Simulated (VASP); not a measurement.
# RbSbO3 (Pm-3m) in VASP: further runs

The runs below take RbSbO3 through single point, with r2SCAN.

Program: VASP 6.6.1. These are calculated values, not measurements. Logs are shortened: lines on timing, memory, paths and dates and some standing lists are left out, and cuts for length are marked.

**1. The cell of the first run**

The structure is cubic, space group Pm-3m (No. 221). Conventional cell: a = 4.144 Å, b = 4.144 Å, c = 4.144 Å, α = 90.00°, β = 90.00°, γ = 90.00°. Within 3.9 Å of Rb (site symmetry m-3m) lie 12 O at 2.93 Å and 8 Sb at 3.59 Å. Within 2.7 Å of Sb (site symmetry m-3m) lie 6 O at 2.07 Å. O (site symmetry 4/mmm) has 2 Sb at 2.07 Å within 2.7 Å.

**2. Single point, r2SCAN**

POSCAR

```
RbSbO3
1.0
    4.1443690677      0.0000000000      0.0000000000
    0.0000000000      4.1443690677      0.0000000000
    0.0000000000      0.0000000000      4.1443690677
Rb Sb O
1 1 3
Direct
    0.0000000000      0.0000000000      0.0000000000
    0.5000000000      0.5000000000      0.5000000000
    0.5000000000      0.5000000000      0.0000000000
    0.5000000000      0.0000000000      0.5000000000
    0.0000000000      0.5000000000      0.5000000000
```

INCAR.step1

```
SYSTEM = RbSbO3
  PREC = Accurate
  ENCUT = 520
  ISMEAR = 1
  SIGMA = 0.15
  LREAL = .FALSE.
  LASPH = .TRUE.
  NELM = 60
  NBANDS = 24
  GGA = PE
  ALGO = Normal
  EDIFF = 1E-4
  LWAVE = .TRUE.
  LCHARG = .FALSE.
```

INCAR.step2

```
SYSTEM = RbSbO3
  PREC = Accurate
  ENCUT = 520
  EDIFF = 1E-7
  ISMEAR = 1
  SIGMA = 0.15
  LREAL = .FALSE.
  LASPH = .TRUE.
  NELM = 60
  ALGO = Normal
  ISIF = 2
  LWAVE = .FALSE.
  LCHARG = .TRUE.
  METAGGA = R2SCAN
  LMIXTAU = .TRUE.
  LELF = .TRUE.
  LVHAR = .TRUE.
  NBANDS = 24
  ISTART = 1
```

KPOINTS

```
regular mesh
0
G
  4 4 4
  0 0 0
```

Potentials or basis: VASP PAW PBE potentials, release 64 (Rb_sv, Sb, O).

Command:

```sh
$ cat potpaw_PBE.64/Rb_sv/POTCAR potpaw_PBE.64/Sb/POTCAR potpaw_PBE.64/O/POTCAR > POTCAR
$ cp INCAR.step1 INCAR
$ mpirun -np 1 vasp_std > vasp.out
$ cp INCAR.step2 INCAR
$ mpirun -np 1 vasp_std > vasp.out
```

OUTCAR:

```text
SYSTEM = RbSbO3
   PREC = Accurate
   ENCUT = 520
   EDIFF = 1E-7
   ISMEAR = 1
   LREAL = .FALSE.
   LASPH = .TRUE.
   NELM = 60
   ISIF = 2
   METAGGA = R2SCAN
   ISTART = 1

 ion  position               nearest neighbor table
   1  0.000  0.000  0.000-   3 2.93   4 2.93   5 2.93   4 2.93   5 2.93   3 2.93   5 2.93   5 2.93
                             3 2.93   4 2.93   4 2.93   3 2.93   2 3.59   2 3.59   2 3.59   2 3.59
   2  0.500  0.500  0.500-   3 2.07   4 2.07   5 2.07   3 2.07   4 2.07   5 2.07   1 3.59   1 3.59
                             1 3.59   1 3.59   1 3.59   1 3.59   1 3.59   1 3.59
   3  0.500  0.500  0.000-   2 2.07   2 2.07   1 2.93   1 2.93   1 2.93   1 2.93
   4  0.500  0.000  0.500-   2 2.07   2 2.07   1 2.93   1 2.93   1 2.93   1 2.93
   5  0.000  0.500  0.500-   2 2.07   2 2.07   1 2.93   1 2.93   1 2.93   1 2.93

  LATTYP: Found a simple cubic cell.
 ALAT       =     4.1443690677

  Lattice vectors:

 A1 = (   4.1443690677,   0.0000000000,   0.0000000000)
 A2 = (   0.0000000000,   4.1443690677,   0.0000000000)
 A3 = (   0.0000000000,   0.0000000000,   4.1443690677)

Analysis of symmetry for initial positions (statically):
=====================================================================
 Subroutine PRICEL returns:
 Original cell was already a primitive cell.

 Routine SETGRP: Setting up the symmetry group for a
 simple cubic supercell.

 Subroutine GETGRP returns: Found 48 space group operations
 (whereof 48 operations were pure point group operations)
 out of a pool of 48 trial point group operations.

The static configuration has the point symmetry O_h .

Analysis of symmetry for dynamics (positions and initial velocities):
=====================================================================
 Subroutine PRICEL returns:
 Original cell was already a primitive cell.

 Routine SETGRP: Setting up the symmetry group for a
 simple cubic supercell.

 Subroutine GETGRP returns: Found 48 space group operations
 (whereof 48 operations were pure point group operations)
 out of a pool of 48 trial point group operations.

The dynamic configuration has the point symmetry O_h .

 Subroutine INISYM returns: Found 48 space group operations
 (whereof 48 operations are pure point group operations),
 and found     1 'primitive' translations

----------------------------------------------------------------------------------------

                                     Primitive cell

  volume of cell :      71.1828

  direct lattice vectors                    reciprocal lattice vectors
     4.144369068  0.000000000  0.000000000     0.241291252  0.000000000  0.000000000
     0.000000000  4.144369068  0.000000000     0.000000000  0.241291252  0.000000000
     0.000000000  0.000000000  4.144369068     0.000000000  0.000000000  0.241291252

  length of vectors
     4.144369068  4.144369068  4.144369068     0.241291252  0.241291252  0.241291252

  position of ions in fractional coordinates (direct lattice)
     0.000000000  0.000000000  0.000000000
     0.500000000  0.500000000  0.500000000
     0.500000000  0.500000000  0.000000000
     0.500000000  0.000000000  0.500000000
     0.000000000  0.500000000  0.500000000

  ion indices of the primitive-cell ions
   primitive index   ion index
                 1           1
                 2           2
                 3           3
                 4           4
                 5           5

----------------------------------------------------------------------------------------

 KPOINTS: regular mesh

Automatic generation of k-mesh.
 Grid dimensions read from file:
 generate k-points for:    4    4    4

 Generating k-lattice:

  Cartesian coordinates                     Fractional coordinates (reciprocal lattice)
     0.060322813  0.000000000  0.000000000     0.250000000  0.000000000  0.000000000
     0.000000000  0.060322813  0.000000000     0.000000000  0.250000000  0.000000000
     0.000000000  0.000000000  0.060322813     0.000000000  0.000000000  0.250000000

  Length of vectors
     0.060322813  0.060322813  0.060322813

  Shift w.r.t. Gamma in fractional coordinates (k-lattice)
     0.000000000  0.000000000  0.000000000

 Subroutine IBZKPT returns following result:
 ===========================================

 Found     10 irreducible k-points:

 Following reciprocal coordinates:
            Coordinates               Weight
  0.000000  0.000000  0.000000      1.000000
  0.250000  0.000000  0.000000      6.000000
  0.500000  0.000000  0.000000      3.000000
  0.250000  0.250000  0.000000     12.000000
  0.500000  0.250000  0.000000     12.000000
  0.500000  0.500000  0.000000      3.000000
  0.250000  0.250000  0.250000      8.000000
  0.500000  0.250000  0.250000     12.000000
  0.500000  0.500000  0.250000      6.000000
  0.500000  0.500000  0.500000      1.000000
   k-points           NKPTS =     10   k-points in BZ     NKDIM =     10   number of bands    NBANDS=     24
   number of dos      NEDOS =    301   number of ions     NIONS =      5
   total plane-waves  NPLWV =  32768
   dimension x,y,z NGX =    32 NGY =   32 NGZ =   32
   dimension x,y,z NGXF=    64 NGYF=   64 NGZF=   64
   ions per type =               1   1   3
   NGX,Y,Z   is equivalent  to a cutoff of  12.84, 12.84, 12.84 a.u.
   NGXF,Y,Z  is equivalent  to a cutoff of  25.67, 25.67, 25.67 a.u.
 SYSTEM =  RbSbO3
   PREC   = accura    normal or accurate (medium, high low for compatibility)
   ISTART =      1    job   : 0-new  1-cont  2-samecut
   ICHARG =      0    charge: 1-file 2-atom 10-const
   ISPIN  =      1    spin polarized calculation?
   LNONCOLLINEAR =      F non collinear calculations
   LSORBIT =      F    spin-orbit coupling
   LASPH  =      T    aspherical Exc in radial PAW
   ENCUT  =  520.0 eV  38.22 Ry    6.18 a.u.   7.71  7.71  7.71*2*pi/ulx,y,z
   NELM   =     60;   NELMIN=  2; NELMDL=  0     # of ELM steps
   EDIFF  = 0.1E-06   stopping-criterion for ELM
   LREAL  =      F    real-space projection
   EDIFFG = 0.1E-05   stopping-criterion for IOM
   NSW    =      0    number of steps for IOM
   IBRION =     -1    ionic relax: 0-MD 1-quasi-New 2-CG
   NFREE  =      0    steps in history (QN), initial steepest desc. (CG)
   ISIF   =      2    stress and relaxation
   ISYM   =      2    0-nonsym 1-usesym 2-fastsym
   POTIM  = 0.5000    time-step for ionic-motion
   TEBEG  =    0.0;   TEEND  =   0.0 temperature during run
   PSTRESS=    0.0 pullay stress
   NELECT =      32.0000    total number of electrons
   NUPDOWN=      -1.0000    fix difference up-down
   EMIN   =  10.00;   EMAX   =-10.00  energy-range for DOS
   EFERMI =   0.00;   METHOD = LEGACY
   ISMEAR =     1;   SIGMA  =   0.15  broadening in eV -4-tet -1-fermi 0-gaus
   EFERMI_NEDOS =   21; number of points for ismear=-14 and -15
   IALGO  =     38    algorithm
   IMIX   =      4    mixing-type and parameters
     AMIX     =   0.40;   BMIX     =  1.00
     AMIX_MAG =   1.60;   BMIX_MAG =  1.00
  volume/ion in A,a.u.               =      14.24        96.07
  Fermi-wavevector in a.u.,A,eV,Ry     =   1.254103  2.369910 21.398880  1.572773
  Thomas-Fermi vector in A             =   2.387924
   LORBIT       =      0    0 simple, 1 ext, 2 COOP (PROOUT), +10 PAW based schemes
   METAGGA = R2SCAN    functional components
   LHFCALC =     F    Hartree Fock is set to
   AEXX    =    0.0000 exact exchange contribution
   IVDW    =     0    specifies the selected vdW correction
   LEPSILON=     F    determine dielectric tensor
   LRPA    =     F    only Hartree local field effects (RPA)
 non-spin polarized calculation
 Methfessel and Paxton  Order N= 1 SIGMA  =   0.15
  energy-cutoff  :      520.00
  volume of cell :       71.18
 maximum number of plane-waves:      1936
 NGX is ok and might be reduce to    32
   NGX = 15   NGY = 15   NGZ = 15

 number of electron      32.0000014 magnetization

 Free energy of the ion-electron system (eV)
  ---------------------------------------------------
  ext. energy  EPLUGINS =         0.00000000
  ---------------------------------------------------
  free energy    TOTEN  =       -65.43239844 eV

  energy without entropy =      -65.43085609  energy(sigma->0) =      -65.43188432

 E-fermi :   2.8793     XC(G=0): -11.0099

 val. band max:        2.8064147060   @ k =   0.5000   0.5000   0.5000
 cond. band min:       3.4275955761   @ k =   0.2500   0.0000   0.0000
 fundamental gap:      0.6211808701
 Fermi energy:         2.8793406520

 k-point     1 :       0.0000    0.0000    0.0000
  band No.  band energies     occupation
      1     -21.4936      2.00000
      2     -16.4016      2.00000
      3     -14.1511      2.00000
      4     -14.1511      2.00000
      5      -5.3424      2.00000
      6      -5.3424      2.00000
[... 16 lines left out ...]
     23      13.0320      0.00000
     24      15.0699      0.00000

 k-point     2 :       0.2500    0.0000    0.0000
  band No.  band energies     occupation
      1     -21.4636      2.00000
      2     -16.2388      2.00000
      3     -14.5271      2.00000
      4     -14.1431      2.00000
      5      -5.2019      2.00000
      6      -5.2019      2.00000
[... 16 lines left out ...]
     23      13.4691      0.00000
     24      13.7442      0.00000

 k-point     3 :       0.5000    0.0000    0.0000
  band No.  band energies     occupation
      1     -21.4332      2.00000
      2     -15.9724      2.00000
      3     -14.9979      2.00000
      4     -14.1351      2.00000
      5      -5.0418      2.00000
      6      -5.0418      2.00000
[... 16 lines left out ...]
     23      14.3963      0.00000
     24      15.2930      0.00000
[... 136 lines left out ...]
 k-point     9 :       0.5000    0.5000    0.2500
  band No.  band energies     occupation
      1     -21.3836      2.00000
      2     -15.0930      2.00000
      3     -15.0293      2.00000
      4     -15.0293      2.00000
      5      -7.4701      2.00000
      6      -5.4197      2.00000
[... 16 lines left out ...]
     23      15.0499      0.00000
     24      15.0499      0.00000

 k-point    10 :       0.5000    0.5000    0.5000
  band No.  band energies     occupation
      1     -21.3716      2.00000
      2     -15.0051      2.00000
      3     -15.0051      2.00000
      4     -15.0051      2.00000
      5      -8.2870      2.00000
      6      -5.5696      2.00000
[... 16 lines left out ...]
     23      15.0610      0.00000
     24      15.1813      0.00000

------------------------ aborting loop because EDIFF is reached ----------------------------------------

  FORCE on cell =-STRESS in cart. coord.  units (eV):
  Direction    XX          YY          ZZ          XY          YZ          ZX
  --------------------------------------------------------------------------------------
  -------------------------------------------------------------------------------------
  Total       -4.8252464     -4.8252464     -4.8252464      0.0000000      0.0000000      0.0000000
  in kB     -108.6062467   -108.6062467   -108.6062467      0.0000000      0.0000000      0.0000000
  external PRESSURE =    -108.6062467 kB  Pullay stress =       0.0000000 kB

 VOLUME and BASIS-vectors are now :
 -----------------------------------------------------------------------------
  energy-cutoff  :      520.00
  volume of cell :       71.18
      direct lattice vectors                 reciprocal lattice vectors
     4.144369068  0.000000000  0.000000000     0.241291252  0.000000000  0.000000000
     0.000000000  4.144369068  0.000000000     0.000000000  0.241291252  0.000000000
     0.000000000  0.000000000  4.144369068     0.000000000  0.000000000  0.241291252

 POSITION                                       TOTAL-FORCE (eV/Angst)
 -----------------------------------------------------------------------------------
      0.00000      0.00000      0.00000         0.000000      0.000000      0.000000
      2.07218      2.07218      2.07218         0.000000      0.000000      0.000000
      2.07218      2.07218      0.00000         0.000000      0.000000      0.000000
      2.07218      0.00000      2.07218         0.000000      0.000000      0.000000
      0.00000      2.07218      2.07218         0.000000      0.000000      0.000000
 -----------------------------------------------------------------------------------
    total drift:                                0.000000     -0.000000     -0.000000

  FREE ENERGIE OF THE ION-ELECTRON SYSTEM (eV)
  ---------------------------------------------------
  free  energy   TOTEN  =       -65.4323984435 eV

  energy  without entropy=      -65.4308560852  energy(sigma->0) =      -65.43188432
```

It took 1.8 min on 1 thread of AMD EPYC 7R43 (Zen 3), shared host; peak memory 0.16 GiB.

Results:

```yaml
Free_energy: -65.4324 eV
Pressure: -10.9 GPa
Band_gap_on_the_k_mesh: zero (band 16 reaches 2.81 eV, above the bottom of band 17 at 2.12 eV)
```

Caveat: the k points lie up to 0.38 Å⁻¹ apart; the PAW data sets were made with another functional, which shifts forces and pressure a little; spin-orbit coupling is left out, which moves the levels of the heavy elements.

**3. Single point, r2SCAN**

This run uses another cell than the first one, of 14.51 Å³/atom, 1.019 times its volume.

Changes to POSCAR since step 2:

```diff
@@ -2,5 +2,5 @@
 1.0
-    4.1443690677      0.0000000000      0.0000000000
-    0.0000000000      4.1443690677      0.0000000000
-    0.0000000000      0.0000000000      4.1443690677
+    4.1707670346      0.0000000000      0.0000000000
+    0.0000000000      4.1707670346      0.0000000000
+    0.0000000000      0.0000000000      4.1707670346
 Rb Sb O
```

INCAR.step1

```
SYSTEM = RbSbO3
PREC = Accurate
ENCUT = 520
ISMEAR = 1
SIGMA = 0.15
LREAL = .False.
LASPH = .True.
NELM = 80
NBANDS = 24
GGA = PE
ALGO = Normal
EDIFF = 1E-4
LWAVE = .True.
LCHARG = .False.
```

INCAR.step2

```
SYSTEM = RbSbO3
PREC = Accurate
ENCUT = 520
EDIFF = 1E-6
ISMEAR = 1
SIGMA = 0.15
LREAL = .False.
LASPH = .True.
NELM = 80
ALGO = Normal
ISIF = 2
LWAVE = .False.
LCHARG = .True.
METAGGA = R2SCAN
LMIXTAU = .True.
LELF = .True.
LVHAR = .True.
NBANDS = 24
ISTART = 1
```

KPOINTS

```
Automatic mesh
0
Gamma
  4 4 4
  0 0 0
```

Potentials or basis: VASP PAW PBE potentials, release 64 (Rb_sv, Sb, O).

Command:

```sh
$ cat potpaw_PBE.64/Rb_sv/POTCAR potpaw_PBE.64/Sb/POTCAR potpaw_PBE.64/O/POTCAR > POTCAR
$ cp INCAR.step1 INCAR
$ mpirun -np 1 vasp_std > vasp.out
$ cp INCAR.step2 INCAR
$ mpirun -np 1 vasp_std > vasp.out
```

OUTCAR:

```text
SYSTEM = RbSbO3
   PREC = Accurate
   ENCUT = 520
   EDIFF = 1E-6
   ISMEAR = 1
   LREAL = .False.
   LASPH = .True.
   NELM = 80
   ISIF = 2
   METAGGA = R2SCAN
   ISTART = 1

 ion  position               nearest neighbor table
   1  0.000  0.000  0.000-   3 2.95   4 2.95   5 2.95   4 2.95   5 2.95   3 2.95   5 2.95   5 2.95
                             3 2.95   4 2.95   4 2.95   3 2.95   2 3.61   2 3.61   2 3.61   2 3.61
   2  0.500  0.500  0.500-   3 2.09   4 2.09   5 2.09   3 2.09   4 2.09   5 2.09   1 3.61   1 3.61
                             1 3.61   1 3.61   1 3.61   1 3.61   1 3.61   1 3.61
   3  0.500  0.500  0.000-   2 2.09   2 2.09   1 2.95   1 2.95   1 2.95   1 2.95
   4  0.500  0.000  0.500-   2 2.09   2 2.09   1 2.95   1 2.95   1 2.95   1 2.95
   5  0.000  0.500  0.500-   2 2.09   2 2.09   1 2.95   1 2.95   1 2.95   1 2.95

  LATTYP: Found a simple cubic cell.
 ALAT       =     4.1707670346

  Lattice vectors:

 A1 = (   4.1707670346,   0.0000000000,   0.0000000000)
 A2 = (   0.0000000000,   4.1707670346,   0.0000000000)
 A3 = (   0.0000000000,   0.0000000000,   4.1707670346)

Analysis of symmetry for initial positions (statically):
[... 168 lines left out ...]
 cond. band min:       3.1262080713   @ k =   0.2500   0.0000   0.0000
 fundamental gap:      0.4860925718
 Fermi energy:         2.7137216500

 k-point     1 :       0.0000    0.0000    0.0000
  band No.  band energies     occupation
      1     -21.6766      2.00000
      2     -16.4670      2.00000
      3     -14.2933      2.00000
      4     -14.2932      2.00000
      5      -5.4972      2.00000
      6      -5.4972      2.00000
[... 259 lines left out ...]
     23      14.7846      0.00000
     24      14.8912      0.00000

------------------------ aborting loop because EDIFF is reached ----------------------------------------

  FORCE on cell =-STRESS in cart. coord.  units (eV):
  Direction    XX          YY          ZZ          XY          YZ          ZX
  --------------------------------------------------------------------------------------
  -------------------------------------------------------------------------------------
  Total       -5.6878998     -5.6878998     -5.6878998     -0.0000000     -0.0000000      0.0000000
  in kB     -125.6072539   -125.6072539   -125.6072539     -0.0000000     -0.0000000      0.0000000
  external PRESSURE =    -125.6072539 kB  Pullay stress =       0.0000000 kB

 VOLUME and BASIS-vectors are now :
 -----------------------------------------------------------------------------
  energy-cutoff  :      520.00
  volume of cell :       72.55
      direct lattice vectors                 reciprocal lattice vectors
     4.170767035  0.000000000  0.000000000     0.239764051  0.000000000  0.000000000
     0.000000000  4.170767035  0.000000000     0.000000000  0.239764051  0.000000000
     0.000000000  0.000000000  4.170767035     0.000000000  0.000000000  0.239764051

 POSITION                                       TOTAL-FORCE (eV/Angst)
 -----------------------------------------------------------------------------------
      0.00000      0.00000      0.00000         0.000000      0.000000      0.000000
      2.08538      2.08538      2.08538         0.000000      0.000000      0.000000
      2.08538      2.08538      0.00000         0.000000      0.000000      0.000000
      2.08538      0.00000      2.08538         0.000000      0.000000      0.000000
      0.00000      2.08538      2.08538         0.000000      0.000000      0.000000
 -----------------------------------------------------------------------------------
    total drift:                                0.000000     -0.000000     -0.000000

  FREE ENERGIE OF THE ION-ELECTRON SYSTEM (eV)
  ---------------------------------------------------
  free  energy   TOTEN  =       -65.3332021240 eV

  energy  without entropy=      -65.3317028068  energy(sigma->0) =      -65.33270235
```

Run time: 1.7 min. Hardware: 1 thread of AMD EPYC 7R43 (Zen 3), shared host; peak memory 0.15 GiB.

What came out:

| Quantity | Value |
| --- | --- |
| Free energy | -65.3332 eV |
| Pressure | -12.6 GPa |
| Band gap on the k mesh | zero (band 16 reaches 2.64 eV, above the bottom of band 17 at 1.96 eV) |

Levels at points of the mesh, in eV from the Fermi level:
```tsv
k point	band 12	band 13	band 14	band 15	band 16	band 17	band 18	band 19	band 20	band 21
(0.00, 0.00, 0.00)	-1.01	-1.01	-1.01	-0.76	-0.76	-0.76	8.47	8.47	8.48	10.12
(0.50, 0.00, 0.00)	-1.37	-1.13	-1.13	-1.13	-1.13	2.57	7.78	9.95	10.27	10.27
(0.50, 0.50, 0.00)	-1.51	-1.51	-1.35	-1.35	-0.11	4.91	6.76	6.76	9.73	10.95
(0.50, 0.50, 0.50)	-1.84	-1.84	-0.07	-0.07	-0.07	5.22	5.22	5.22	7.03	12.07
```

Caveat: the k points lie up to 0.38 Å⁻¹ apart; the PAW data sets were made with another functional, which shifts forces and pressure a little; spin-orbit coupling is left out, which moves the levels of the heavy elements.
